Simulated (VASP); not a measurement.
# TiHg (P4/mmm) in VASP: further runs

TiHg is run at these levels: r2SCAN; tasks: single point.

All numbers are computed with VASP 6.6.1; they aren't measurements. Logs are shortened: lines on timing, memory, paths and dates and some standing lists are left out, and cuts for length are marked.

## (1) The cell of the first run

Symmetry: P4/mmm, No. 123, tetragonal system. The conventional cell has a = 2.889 Å, b = 2.889 Å, c = 4.041 Å, α = 90.00°, β = 90.00°, γ = 90.00°. Within 3.8 Å of Ti (site symmetry 4/mmm) lie 8 Hg at 2.87 Å and 4 Ti at 2.89 Å. Within 3.8 Å of Hg (site symmetry 4/mmm) lie 8 Ti at 2.87 Å and 4 Hg at 2.89 Å.

## (2) Single point, r2SCAN (strain -0.040 along x and y, +0.000 along z)

POSCAR reads:

```
TiHg
1.0
    2.8886400000      0.0000000000      0.0000000000
    0.0000000000      2.8886400000      0.0000000000
    0.0000000000      0.0000000000      4.0410000000
Ti Hg
1 1
Direct
    0.5000000000      0.5000000000      0.5000000000
    0.0000000000      0.0000000000      0.0000000000
```

INCAR.step1 reads:

```
SYSTEM = TiHg
  ALGO = Normal
  EDIFF = 1E-4
  ENCUT = 520
  GGA = PE
  ISMEAR = 0
  LASPH = .True.
  LCHARG = .False.
  LREAL = .False.
  LWAVE = .True.
  NBANDS = 19
  NELM = 100
  PREC = Accurate
  SIGMA = 0.15
```

INCAR.step2 reads:

```
SYSTEM = TiHg
  ALGO = Normal
  EDIFF = 1E-7
  ENCUT = 520
  ISIF = 2
  ISMEAR = 0
  ISTART = 1
  LASPH = .True.
  LCHARG = .False.
  LMIXTAU = .True.
  LREAL = .False.
  LWAVE = .False.
  METAGGA = R2SCAN
  NBANDS = 19
  NELM = 100
  PREC = Accurate
  SIGMA = 0.15
```

KPOINTS reads:

```
k-points
0
Gamma
  16 16 12
  0 0 0
```

Potentials or basis: VASP PAW PBE potentials, release 64 (Ti_sv, Hg).

Command:

```console
$ cat potpaw_PBE.64/Ti_sv/POTCAR potpaw_PBE.64/Hg/POTCAR > POTCAR
$ cp INCAR.step1 INCAR
$ mpirun -np 1 vasp_std > vasp.out
$ cp INCAR.step2 INCAR
$ mpirun -np 1 vasp_std > vasp.out
```

OUTCAR:

```text
SYSTEM = TiHg
   EDIFF = 1E-7
   ENCUT = 520
   ISIF = 2
   ISMEAR = 0
   ISTART = 1
   LASPH = .True.
   LREAL = .False.
   METAGGA = R2SCAN
   NELM = 100
   PREC = Accurate

 ion  position               nearest neighbor table
   1  0.500  0.500  0.500-   2 2.87   2 2.87   2 2.87   2 2.87   2 2.87   2 2.87   2 2.87   2 2.87

   2  0.000  0.000  0.000-   1 2.87   1 2.87   1 2.87   1 2.87   1 2.87   1 2.87   1 2.87   1 2.87

  LATTYP: Found a simple tetragonal cell.
 ALAT       =     2.8886400000
 C/A-ratio  =     1.3989282154

  Lattice vectors:

 A1 = (   2.8886400000,   0.0000000000,   0.0000000000)
 A2 = (   0.0000000000,   2.8886400000,   0.0000000000)
 A3 = (   0.0000000000,   0.0000000000,   4.0410000000)

Analysis of symmetry for initial positions (statically):
=====================================================================
 Subroutine PRICEL returns:
 Original cell was already a primitive cell.

 Routine SETGRP: Setting up the symmetry group for a
 simple tetragonal supercell.

 Subroutine GETGRP returns: Found 16 space group operations
 (whereof 16 operations were pure point group operations)
 out of a pool of 16 trial point group operations.

The static configuration has the point symmetry D_4h.

Analysis of symmetry for dynamics (positions and initial velocities):
=====================================================================
 Subroutine PRICEL returns:
 Original cell was already a primitive cell.

 Routine SETGRP: Setting up the symmetry group for a
 simple tetragonal supercell.

 Subroutine GETGRP returns: Found 16 space group operations
 (whereof 16 operations were pure point group operations)
 out of a pool of 16 trial point group operations.

The dynamic configuration has the point symmetry D_4h.

 Subroutine INISYM returns: Found 16 space group operations
 (whereof 16 operations are pure point group operations),
 and found     1 'primitive' translations

----------------------------------------------------------------------------------------

                                     Primitive cell

  volume of cell :      33.7191

  direct lattice vectors                    reciprocal lattice vectors
     2.888640000  0.000000000  0.000000000     0.346183671  0.000000000  0.000000000
     0.000000000  2.888640000  0.000000000     0.000000000  0.346183671  0.000000000
     0.000000000  0.000000000  4.041000000     0.000000000  0.000000000  0.247463499

  length of vectors
     2.888640000  2.888640000  4.041000000     0.346183671  0.346183671  0.247463499

  position of ions in fractional coordinates (direct lattice)
     0.500000000  0.500000000  0.500000000
     0.000000000  0.000000000  0.000000000

  ion indices of the primitive-cell ions
   primitive index   ion index
                 1           1
                 2           2

----------------------------------------------------------------------------------------

 KPOINTS: k-points

Automatic generation of k-mesh.
 Grid dimensions read from file:
 generate k-points for:   16   16   12

 Generating k-lattice:

  Cartesian coordinates                     Fractional coordinates (reciprocal lattice)
     0.021636479  0.000000000  0.000000000     0.062500000  0.000000000  0.000000000
     0.000000000  0.021636479  0.000000000     0.000000000  0.062500000  0.000000000
     0.000000000  0.000000000  0.020621958     0.000000000  0.000000000  0.083333333

  Length of vectors
     0.021636479  0.021636479  0.020621958

  Shift w.r.t. Gamma in fractional coordinates (k-lattice)
     0.000000000  0.000000000  0.000000000

 Subroutine IBZKPT returns following result:
 ===========================================

 Found    315 irreducible k-points:

 Following reciprocal coordinates:
            Coordinates               Weight
  0.000000  0.000000  0.000000      1.000000
  0.062500  0.000000  0.000000      4.000000
  0.125000  0.000000  0.000000      4.000000
  0.187500  0.000000  0.000000      4.000000
  0.250000  0.000000  0.000000      4.000000
  0.312500  0.000000  0.000000      4.000000
[... 16 lines left out ...]
  0.437500  0.125000  0.000000      8.000000
  0.500000  0.125000  0.000000      4.000000
 [... further k-points ...]
   k-points           NKPTS =    315   k-points in BZ     NKDIM =    315   number of bands    NBANDS=     19
   number of dos      NEDOS =    301   number of ions     NIONS =      2
   total plane-waves  NPLWV =  17280
   dimension x,y,z NGX =    24 NGY =   24 NGZ =   30
   dimension x,y,z NGXF=    48 NGYF=   48 NGZF=   60
   ions per type =               1   1
   NGX,Y,Z   is equivalent  to a cutoff of  13.81, 13.81, 12.34 a.u.
   NGXF,Y,Z  is equivalent  to a cutoff of  27.62, 27.62, 24.68 a.u.
 SYSTEM =  TiHg
   PREC   = accura    normal or accurate (medium, high low for compatibility)
   ISTART =      1    job   : 0-new  1-cont  2-samecut
   ICHARG =      0    charge: 1-file 2-atom 10-const
   ISPIN  =      1    spin polarized calculation?
   LNONCOLLINEAR =      F non collinear calculations
   LSORBIT =      F    spin-orbit coupling
   LASPH  =      T    aspherical Exc in radial PAW
   ENCUT  =  520.0 eV  38.22 Ry    6.18 a.u.   5.37  5.37  7.51*2*pi/ulx,y,z
   NELM   =    100;   NELMIN=  2; NELMDL=  0     # of ELM steps
   EDIFF  = 0.1E-06   stopping-criterion for ELM
   LREAL  =      F    real-space projection
   EDIFFG = 0.1E-05   stopping-criterion for IOM
   NSW    =      0    number of steps for IOM
   IBRION =     -1    ionic relax: 0-MD 1-quasi-New 2-CG
   NFREE  =      0    steps in history (QN), initial steepest desc. (CG)
   ISIF   =      2    stress and relaxation
   ISYM   =      2    0-nonsym 1-usesym 2-fastsym
   POTIM  = 0.5000    time-step for ionic-motion
   TEBEG  =    0.0;   TEEND  =   0.0 temperature during run
   PSTRESS=    0.0 pullay stress
   NELECT =      24.0000    total number of electrons
   NUPDOWN=      -1.0000    fix difference up-down
   EMIN   =  10.00;   EMAX   =-10.00  energy-range for DOS
   EFERMI =   0.00;   METHOD = LEGACY
   ISMEAR =     0;   SIGMA  =   0.15  broadening in eV -4-tet -1-fermi 0-gaus
   EFERMI_NEDOS =   21; number of points for ismear=-14 and -15
   IALGO  =     38    algorithm
   IMIX   =      4    mixing-type and parameters
     AMIX     =   0.40;   BMIX     =  1.00
     AMIX_MAG =   1.60;   BMIX_MAG =  1.00
  volume/ion in A,a.u.               =      16.86       113.77
  Fermi-wavevector in a.u.,A,eV,Ry     =   1.461684  2.762181 29.069101  2.136519
  Thomas-Fermi vector in A             =   2.577986
   LORBIT       =      0    0 simple, 1 ext, 2 COOP (PROOUT), +10 PAW based schemes
   METAGGA = R2SCAN    functional components
   LHFCALC =     F    Hartree Fock is set to
   AEXX    =    0.0000 exact exchange contribution
   IVDW    =     0    specifies the selected vdW correction
   LEPSILON=     F    determine dielectric tensor
   LRPA    =     F    only Hartree local field effects (RPA)
 non-spin polarized calculation
 Gauss-broadening in eV      SIGMA  =   0.15
  energy-cutoff  :      520.00
  volume of cell :       33.72
 maximum number of plane-waves:       924
 NGX is ok and might be reduce to    24
   NGX = 11   NGY = 11   NGZ = 15

 number of electron      24.0000011 magnetization

 Free energy of the ion-electron system (eV)
  ---------------------------------------------------
  ext. energy  EPLUGINS =         0.00000000
  ---------------------------------------------------
  free energy    TOTEN  =       -62.29890138 eV

  energy without entropy =      -62.27437568  energy(sigma->0) =      -62.28663853

 E-fermi :   7.3092     XC(G=0): -13.2285

 val. band max:        7.3076018739   @ k =   0.3125   0.1250   0.3333
 cond. band min:       7.3098606341   @ k =   0.3750   0.1250   0.1667
 fundamental gap:      0.0022587602
 Fermi energy:         7.3092273470

 k-point     1 :       0.0000    0.0000    0.0000
  band No.  band energies     occupation
      1     -51.9836      2.00000
      2     -27.4116      2.00000
      3     -26.9095      2.00000
      4     -26.9095      2.00000
      5      -3.2763      2.00000
      6      -2.3681      2.00000
[... 11 lines left out ...]
     18      17.3513      0.00000
     19      17.3513      0.00000

 k-point     2 :       0.0625    0.0000    0.0000
  band No.  band energies     occupation
      1     -51.9818      2.00000
      2     -27.4100      2.00000
      3     -26.9256      2.00000
      4     -26.9083      2.00000
      5      -3.1824      2.00000
      6      -2.3220      2.00000
[... 11 lines left out ...]
     18      16.8683      0.00000
     19      17.5314      0.00000

 k-point     3 :       0.1250    0.0000    0.0000
  band No.  band energies     occupation
      1     -51.9767      2.00000
      2     -27.4055      2.00000
      3     -26.9712      2.00000
      4     -26.9046      2.00000
      5      -2.9304      2.00000
      6      -2.1617      2.00000
[... 11 lines left out ...]
     18      16.0942      0.00000
     19      18.0471      0.00000

 k-point     4 :       0.1875    0.0000    0.0000
  band No.  band energies     occupation
      1     -51.9690      2.00000
      2     -27.3988      2.00000
      3     -27.0388      2.00000
      4     -26.8991      2.00000
      5      -2.6314      2.00000
      6      -1.7975      2.00000
[... 11 lines left out ...]
     18      15.7773      0.00000
     19      18.8410      0.00000

 k-point     5 :       0.2500    0.0000    0.0000
  band No.  band energies     occupation
      1     -51.9599      2.00000
      2     -27.3908      2.00000
      3     -27.1179      2.00000
      4     -26.8925      2.00000
      5      -2.4054      2.00000
      6      -1.2717      2.00000
[... 11 lines left out ...]
     18      15.6454      0.00000
     19      19.8512      0.00000
[... 334 lines left out ...]
      2     -27.3760      2.00000
      3     -27.1886      2.00000
      4     -26.9446      2.00000
      5      -1.8578      2.00000
      6      -1.1585      2.00000
[... 11 lines left out ...]
     18      15.5356      0.00000
     19      18.5143      0.00000

 k-point    22 :       0.3750    0.1250    0.0000
  band No.  band energies     occupation
      1     -51.9365      2.00000
      2     -27.3691      2.00000
      3     -27.2538      2.00000
      4     -26.9384      2.00000
      5      -1.7506      2.00000
      6      -1.3397      2.00000
[... 11 lines left out ...]
     18      15.6610      0.00000
     19      19.3780      0.00000

 k-point    23 :       0.4375    0.1250    0.0000
  band No.  band energies     occupation
      1     -51.9313      2.00000
      2     -27.3644      2.00000
      3     -27.2971      2.00000
      4     -26.9343      2.00000
      5      -1.6771      2.00000
      6      -1.4562      2.00000
[... 11 lines left out ...]
     18      16.2205      0.00000
     19      19.0386      0.00000

 k-point    24 :       0.5000    0.1250    0.0000
  band No.  band energies     occupation
      1     -51.9295      2.00000
      2     -27.3628      2.00000
      3     -27.3122      2.00000
      4     -26.9329      2.00000
      5      -1.6500      2.00000
      6      -1.4964      2.00000
[... 11 lines left out ...]
     18      17.0635      0.00000
     19      18.1536      0.00000

 [... further k-points ...]

------------------------ aborting loop because EDIFF is reached ----------------------------------------

  FORCE on cell =-STRESS in cart. coord.  units (eV):
  Direction    XX          YY          ZZ          XY          YZ          ZX
  --------------------------------------------------------------------------------------
  -------------------------------------------------------------------------------------
  Total        2.8484834      2.8484834      2.6466357      0.0000000      0.0000000      0.0000000
  in kB      135.3469827    135.3469827    125.7560985      0.0000000      0.0000000      0.0000000
  external PRESSURE =     132.1500213 kB  Pullay stress =       0.0000000 kB

 VOLUME and BASIS-vectors are now :
 -----------------------------------------------------------------------------
  energy-cutoff  :      520.00
  volume of cell :       33.72
      direct lattice vectors                 reciprocal lattice vectors
     2.888640000  0.000000000  0.000000000     0.346183671  0.000000000  0.000000000
     0.000000000  2.888640000  0.000000000     0.000000000  0.346183671  0.000000000
     0.000000000  0.000000000  4.041000000     0.000000000  0.000000000  0.247463499

 POSITION                                       TOTAL-FORCE (eV/Angst)
 -----------------------------------------------------------------------------------
      1.44432      1.44432      2.02050         0.000000      0.000000      0.000000
      0.00000      0.00000      0.00000         0.000000      0.000000      0.000000
 -----------------------------------------------------------------------------------
    total drift:                                0.000000      0.000000     -0.000000

  FREE ENERGIE OF THE ION-ELECTRON SYSTEM (eV)
  ---------------------------------------------------
  free  energy   TOTEN  =       -62.2989013815 eV

  energy  without entropy=      -62.2743756791  energy(sigma->0) =      -62.28663853
```

It took 6 min on 1 thread of AMD EPYC 9R45 (Zen 5), shared host; peak memory 0.29 GiB.

What came out:

```
Free energy            : -62.2989 eV
Pressure               : 13.2 GPa
Band gap on the k mesh : zero (bands 12 and 13 overlap by 1.32 eV)
```

Levels at points of the mesh, in eV from the Fermi level:
| k point | band 9 | band 10 | band 11 | band 12 | band 13 | band 14 | band 15 | band 16 |
| --- | --- | --- | --- | --- | --- | --- | --- | --- |
| (0.00, 0.00, 0.00) | -7.61 | -7.01 | -0.68 | -0.39 | 0.73 | 2.37 | 2.37 | 3.23 |
| (0.50, 0.00, 0.00) | -7.38 | -4.19 | -3.48 | -1.43 | -0.50 | 1.66 | 2.17 | 4.23 |
| (0.50, 0.50, 0.00) | -6.12 | -2.04 | 0.35 | 0.35 | 1.38 | 1.38 | 1.88 | 3.79 |
| (0.00, 0.00, 0.50) | -7.23 | -6.99 | -5.32 | -0.99 | 0.71 | 1.58 | 1.58 | 3.17 |
| (0.50, 0.00, 0.50) | -7.51 | -3.72 | -2.13 | -1.00 | -0.36 | 2.14 | 2.36 | 2.42 |
| (0.50, 0.50, 0.50) | -6.12 | -2.41 | -1.94 | -1.94 | 1.91 | 2.04 | 3.80 | 6.24 |

Caveat: the cell differs from its parent crystal (strain -0.040 along x and y, +0.000 along z); the cell stands under pressure; the PAW data sets were made with another functional, which shifts forces and pressure a little; spin-orbit coupling is left out, which moves the levels of the heavy elements.

## (3) Single point, r2SCAN (strain +0.000 along x and y, -0.040 along z)

POSCAR reads:

```
TiHg
1.0
    3.0090000000      0.0000000000      0.0000000000
    0.0000000000      3.0090000000      0.0000000000
    0.0000000000      0.0000000000      3.8793600000
Ti Hg
1 1
Direct
    0.5000000000      0.5000000000      0.5000000000
    0.0000000000      0.0000000000      0.0000000000
```

INCAR.step1 reads:

```
ALGO = Normal
EDIFF = 1E-4
ENCUT = 520
GGA = PE
ISMEAR = 0
LASPH = T
LCHARG = F
LREAL = F
LWAVE = T
NBANDS = 19
NELM = 100
PREC = Accurate
SIGMA = 0.15
```

INCAR.step2 reads:

```
ALGO = Normal
EDIFF = 1E-7
ENCUT = 520
ISIF = 2
ISMEAR = 0
ISTART = 1
LASPH = T
LCHARG = F
LMIXTAU = T
LREAL = F
LWAVE = F
METAGGA = R2SCAN
NBANDS = 19
NELM = 100
PREC = Accurate
SIGMA = 0.15
```

KPOINTS reads:

```
k-points
0
Gamma
  16 16 12
```

Potentials or basis: VASP PAW PBE potentials, release 64 (Ti_sv, Hg).

Command:

```console
$ cat potpaw_PBE.64/Ti_sv/POTCAR potpaw_PBE.64/Hg/POTCAR > POTCAR
$ cp INCAR.step1 INCAR
$ mpirun -np 1 vasp_std > vasp.out
$ cp INCAR.step2 INCAR
$ mpirun -np 1 vasp_std > vasp.out
```

Wall time 7.4 min (1 thread of AMD EPYC 9R45 (Zen 5), shared host); peak memory 0.3 GiB.

It converged, with:

| Quantity | Value |
| --- | --- |
| Free energy | -62.3696 eV |
| Pressure | 6.9 GPa |
| Band gap on the k mesh | zero (bands 12 and 13 overlap by 1.13 eV) |

Stress tensor (GPa, compression positive):
```
5.82 0.00 0.00
0.00 5.82 0.00
0.00 0.00 8.94
```

Levels at points of the mesh, in eV from the Fermi level:
| k point | band 9 | band 10 | band 11 | band 12 | band 13 | band 14 | band 15 | band 16 |
| --- | --- | --- | --- | --- | --- | --- | --- | --- |
| (0.00, 0.00, 0.00) | -7.55 | -7.07 | -0.48 | -0.09 | 1.79 | 2.17 | 2.17 | 2.83 |
| (0.50, 0.00, 0.00) | -7.35 | -4.16 | -3.95 | -0.98 | -0.44 | 1.37 | 1.90 | 3.78 |
| (0.50, 0.50, 0.00) | -6.30 | -2.43 | -0.05 | -0.05 | 1.44 | 1.44 | 1.54 | 3.29 |
| (0.00, 0.00, 0.50) | -7.05 | -6.73 | -5.04 | -0.86 | 1.19 | 1.24 | 1.24 | 2.74 |
| (0.50, 0.00, 0.50) | -7.30 | -3.97 | -1.88 | -1.07 | -0.19 | 2.00 | 2.17 | 2.28 |
| (0.50, 0.50, 0.50) | -6.30 | -2.23 | -1.98 | -1.98 | 1.25 | 1.99 | 3.30 | 6.35 |

Caveat: the cell differs from its parent crystal (strain +0.000 along x and y, -0.040 along z); the cell stands under pressure; the PAW data sets were made with another functional, which shifts forces and pressure a little; spin-orbit coupling is left out, which moves the levels of the heavy elements.
